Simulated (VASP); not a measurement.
# AgI: lattice, stiffness and zone-centre modes, part 2 of 2

What lattice, stiffness and vibrations does AgI have at one level of theory? The starting structure is a measured crystal structure from the Crystallography Open Database. All runs use LDA.

VASP 6.6.1.

So far. Step 3 (Elastic constants): The elastic tensor has C11 = 46.3, C12 = 38.7, C44 = 10.9 GPa; its Hill averages are a bulk modulus of 41.2 and a shear modulus of 7.1 GPa. Step 4 (Modes of the relaxed cell): The zone-centre modes at 32.005 Å³ an atom are T2 117.6 cm⁻¹.

The database entry behind the starting cell differs from later determinations by our own check (about 0.3 % short), so it need not match the best structure at ambient conditions.

## Step 5: Modes at 0.97 of that volume

Level of this step: LDA; plane waves and PAW (I, Ag) (VASP).

Shape and positions were first relaxed at this volume, in a run that isn't shown.

INCAR reads:

```
SYSTEM = AgI
PREC = Accurate
ENCUT = 500
EDIFF = 1E-08
NELM = 100
ISMEAR = 0
SIGMA = 0.03
LREAL = .FALSE.
ALGO = Normal
GGA = CA
NBANDS = 15
LASPH = .TRUE.
LORBIT = 11
LWAVE = .FALSE.
LCHARG = .FALSE.
KPAR = 4
IBRION = 8
LEPSILON = .TRUE.
LPEAD = .TRUE.
ISIF = 2
```

POSCAR reads:

```
AgI
1.0
    0.0000000000      3.1428968135      3.1428968135
    3.1428968135      0.0000000000      3.1428968135
    3.1428968135      3.1428968135      0.0000000000
I Ag
1 1
Direct
    0.7500000000      0.7500000000      0.7500000000
    0.0000000000      0.0000000000      0.0000000000
```

KPOINTS reads:

```
Automatic mesh
0
Gamma
12 12 12
0 0 0
```

Potentials, in the order of the species: I and Ag (LDA family, release 64).

On the command line:

```bash
> mpirun -np 4 vasp_std
```

The log of the run:

```text
[... set-up lines as in an earlier step ...]
 entering main loop
       N       E                     dE             d eps       ncg     rms          rms(c)
DAV:   1     0.911184449244E+02    0.91118E+02   -0.76536E+03  2168   0.985E+02
DAV:   2    -0.288709051373E+01   -0.94006E+02   -0.88544E+02  2545   0.207E+02
DAV:   3    -0.619899157455E+01   -0.33119E+01   -0.33042E+01  2685   0.404E+01
DAV:   4    -0.624843237744E+01   -0.49441E-01   -0.49438E-01  3243   0.471E+00
[...]
DAV:  12    -0.611593596149E+01    0.83326E-07   -0.38504E-07  2594   0.688E-03    0.976E-04
DAV:  13    -0.611593597390E+01   -0.12415E-07   -0.55130E-08  2839   0.206E-03    0.772E-04
DAV:  14    -0.611593597421E+01   -0.30423E-09   -0.44639E-09  1822   0.538E-04
   1 F= -.61159360E+01 E0= -.61159360E+01  d E =-.731402E-15
 Linear response reoptimize wavefunctions to high precision
DAV:   1    -0.611593597430E+01   -0.90495E-10   -0.11707E-09  1836   0.257E-04
DAV:   2    -0.611593597436E+01   -0.66166E-10   -0.14555E-10  1318   0.857E-05
 Linear response to external field (no local field effect), progress :
[...]
RMM:   8    -0.809959375672E-01    0.92087E-08    0.13981E-08 14690   0.177E-04    0.409E-05
 first order change of Fermi-energy   0.32361E-02
 force on displaced ion       1 direction 1 :  -3.450   0.000   0.000
 Born effective charge ion    1 direction 1 :  -1.134   0.000   0.000
 Linear response progress:
  Degree of freedom:   2/  2
       N       E                     dE             d eps       ncg     rms          rms(c)
RMM:   1    -0.307819162455E+00   -0.30782E+00   -0.23146E-01 13614   0.377E+00
RMM:   2    -0.304004293993E+00    0.38149E-02   -0.29016E-03 12625   0.397E-01    0.111E-01
RMM:   3    -0.304024258000E+00   -0.19964E-04   -0.46842E-05 14019   0.526E-02    0.657E-02
RMM:   4    -0.304115072858E+00   -0.90815E-04   -0.41205E-05 14383   0.410E-02    0.641E-03
[...]
RMM:   9    -0.304119273923E+00    0.16406E-07   -0.61603E-10 15137   0.403E-05    0.609E-06
RMM:  10    -0.304119320046E+00   -0.46123E-07   -0.22538E-09 15423   0.127E-05    0.290E-06
RMM:  11    -0.304119327609E+00   -0.75635E-08   -0.50093E-09 12681   0.398E-06    0.678E-07
 first order change of Fermi-energy  -0.33962E-02
 force on displaced ion       2 direction 1 :  -3.426   0.000   0.000
 Born effective charge ion    2 direction 1 :   1.134   0.000   0.000
 Born effective charges drift removed
 Linear response finished
```

The job ended after 12 min (4 MPI ranks of AMD EPYC 7R43, shared host; peak memory 3.3 GiB; 43 min of CPU time).

OUTCAR, selected parts (step 5):

```text
  Total        0.5165949      0.5165949      0.5165949      0.0000000      0.0000000      0.0000000
  in kB       13.3303126     13.3303126     13.3303126      0.0000000      0.0000000      0.0000000
  external PRESSURE =      13.3303126 kB  Pullay stress =       0.0000000 kB

 POSITION                                       TOTAL-FORCE (eV/Angst)
 -----------------------------------------------------------------------------------
      4.71435      4.71435      4.71435         0.000000      0.000000      0.000000
      0.00000      0.00000      0.00000        -0.000000     -0.000000     -0.000000
 -----------------------------------------------------------------------------------
    total drift:                               -0.000000     -0.000000     -0.000000

 MACROSCOPIC STATIC DIELECTRIC TENSOR (including local field effects in DFT)
 ------------------------------------------------------
           5.927740     0.000000     0.000000
           0.000000     5.927740     0.000000
           0.000000     0.000000     5.927740
 ------------------------------------------------------

 MACROSCOPIC STATIC DIELECTRIC TENSOR IONIC CONTRIBUTION
 ------------------------------------------------------
           1.089051     0.000000    -0.000000
           0.000000     1.089051     0.000000
          -0.000000     0.000000     1.089051
 ------------------------------------------------------

[... 1 part as in an earlier step ...]

[... 1 further part left out ...]
```

The zone-centre modes at 31.045 Å³ an atom are T2 126.6 cm⁻¹.

## Step 6: Modes at 1.03 of that volume

Shape and positions were first relaxed at this volume, in a run that isn't shown.

INCAR is that of step 5.

POSCAR reads:

```
AgI
1.0
    0.0000000000      3.2064067895      3.2064067895
    3.2064067895      0.0000000000      3.2064067895
    3.2064067895      3.2064067895      0.0000000000
I Ag
1 1
Direct
    0.7500000000      0.7500000000      0.7500000000
    0.0000000000      0.0000000000      0.0000000000
```

KPOINTS is that of step 5.

On the command line:

```bash
> mpirun -np 4 vasp_std
```

The log of the run:

```text
[... set-up lines as in an earlier step ...]
 entering main loop
       N       E                     dE             d eps       ncg     rms          rms(c)
DAV:   1     0.888880154195E+02    0.88888E+02   -0.76465E+03  2224   0.980E+02
DAV:   2    -0.289708373364E+01   -0.91785E+02   -0.86608E+02  2587   0.201E+02
DAV:   3    -0.617970029786E+01   -0.32826E+01   -0.32747E+01  2685   0.398E+01
DAV:   4    -0.623198071410E+01   -0.52280E-01   -0.52277E-01  3250   0.469E+00
[...]
DAV:  12    -0.611658891531E+01    0.64522E-07   -0.28480E-07  2650   0.648E-03    0.991E-04
DAV:  13    -0.611658893726E+01   -0.21954E-07   -0.62912E-08  2629   0.166E-03    0.738E-04
DAV:  14    -0.611658893655E+01    0.70781E-09   -0.43410E-09  1906   0.608E-04
   1 F= -.61165889E+01 E0= -.61165889E+01  d E =-.675156E-15
 Linear response reoptimize wavefunctions to high precision
DAV:   1    -0.611658893669E+01   -0.13210E-09   -0.15551E-09  1878   0.290E-04
DAV:   2    -0.611658893670E+01   -0.17280E-10   -0.16298E-10  1297   0.909E-05
 Linear response to external field (no local field effect), progress :
[...]
force on displaced ion       1 direction 1 :  -2.531  -0.000  -0.000
 Born effective charge ion    1 direction 1 :  -1.203   0.000   0.000
 Linear response progress:
  Degree of freedom:   2/  2
       N       E                     dE             d eps       ncg     rms          rms(c)
RMM:   1    -0.307810269972E+00   -0.30781E+00   -0.22745E-01 13759   0.376E+00
RMM:   2    -0.304738586244E+00    0.30717E-02   -0.26876E-03 12616   0.385E-01    0.982E-02
RMM:   3    -0.304746706220E+00   -0.81200E-05   -0.40044E-05 13961   0.494E-02    0.580E-02
RMM:   4    -0.304805899733E+00   -0.59194E-04   -0.29149E-05 14391   0.344E-02    0.509E-03
RMM:   5    -0.304812372235E+00   -0.64725E-05   -0.87196E-07 14269   0.644E-03    0.287E-03
RMM:   6    -0.304814489011E+00   -0.21168E-05   -0.18679E-07 14278   0.257E-03    0.752E-04
RMM:   7    -0.304810183489E+00    0.43055E-05   -0.92785E-09 14746   0.464E-04    0.507E-05
RMM:   8    -0.304810636434E+00   -0.45294E-06   -0.41895E-10 14829   0.127E-04    0.340E-05
RMM:   9    -0.304810637113E+00   -0.67941E-09   -0.53894E-10 14972   0.450E-05    0.516E-06
 first order change of Fermi-energy   0.69818E-03
 force on displaced ion       2 direction 1 :  -2.523  -0.000  -0.000
 Born effective charge ion    2 direction 1 :   1.203   0.000   0.000
 Born effective charges drift removed
 Linear response finished
```

Elapsed: 14 min, on 4 MPI ranks; peak memory 3.3 GiB; 54 min of CPU time.

Parts of OUTCAR (step 6):

```text
  Total       -0.4738249     -0.4738249     -0.4738249     -0.0000000      0.0000000     -0.0000000
  in kB      -11.5144348    -11.5144348    -11.5144348     -0.0000000      0.0000000     -0.0000000
  external PRESSURE =     -11.5144348 kB  Pullay stress =       0.0000000 kB

 POSITION                                       TOTAL-FORCE (eV/Angst)
 -----------------------------------------------------------------------------------
      4.80961      4.80961      4.80961        -0.000000     -0.000000      0.000000
      0.00000      0.00000      0.00000         0.000000      0.000000     -0.000000
 -----------------------------------------------------------------------------------
    total drift:                               -0.000000     -0.000000     -0.000000

 MACROSCOPIC STATIC DIELECTRIC TENSOR (including local field effects in DFT)
 ------------------------------------------------------
           5.726514    -0.000000    -0.000000
           0.000000     5.726514     0.000000
          -0.000000     0.000000     5.726514
 ------------------------------------------------------

 MACROSCOPIC STATIC DIELECTRIC TENSOR IONIC CONTRIBUTION
 ------------------------------------------------------
           1.570392    -0.000000    -0.000000
          -0.000000     1.570392    -0.000000
          -0.000000    -0.000000     1.570392
 ------------------------------------------------------

[... 1 part as in an earlier step ...]

[... 1 further part left out ...]
```

The zone-centre modes at 32.965 Å³ an atom are T2 108.6 cm⁻¹.

## Step 7: Comparison

| run | volume (Å³/atom) | T2 | core minutes |
| --- | --- | --- | --- |
| relaxation | 32.005 | - | 0.467 |
| elastic constants | 32.005 | - | 51.5 |
| modes of the relaxed cell | 32.005 | 117.6 | 64.2 |
| modes at 0.97 of that volume | 31.045 | 126.6 | 46.3 |
| modes at 1.03 of that volume | 32.965 | 108.6 | 56.1 |

Modes are in cm⁻¹, degenerate ones as one, matched by symmetry and order. A number in brackets counts the listed modes of one symmetry from the lowest. The symmetry labels come from an automatic analysis and can be wrong where levels nearly coincide. Core minutes are wall time times ranks of the run shown, on a shared host.

## Step 8: Results

- relaxed volume: 32.01 Å³/atom
- bulk modulus from two volumes: 41.3 GPa
- Hill shear modulus: 7.14 GPa
- mode T2: 117.6 cm⁻¹
- Grüneisen parameter of T2: 2.56

What this shows: At the LDA level AgI relaxes to 32.01 Å³ an atom. The bulk modulus is 41.3 GPa from the pressures at two volumes and 41.2 GPa as the Hill average of the elastic tensor, so the two routes agree. The mode Grüneisen parameters, from the cells at 0.97 and 1.03 of the volume, come to 2.56 (T2). The dielectric constants and Born charges in the logs aren't compared here; at a small gap they can be far off, and in a run without a gap they mean nothing. The frequencies are harmonic, and the splitting of polar modes by their long-range field is left out. All values are for a static lattice. Further runs on this material are not shown.

[Lines on the potential files, build, host, timing and source positions are cut from VASP's logs without a mark.]

[Logs are printed without paths, hosts, clocks, repeated set-up lines and the standing remarks that a program may print on its own settings, such as how far it seeks lower states.]

[Hosts, paths, dates, database ids (printed as entryN), source tags and the programs' standing remarks are cut or masked in the printed files.]
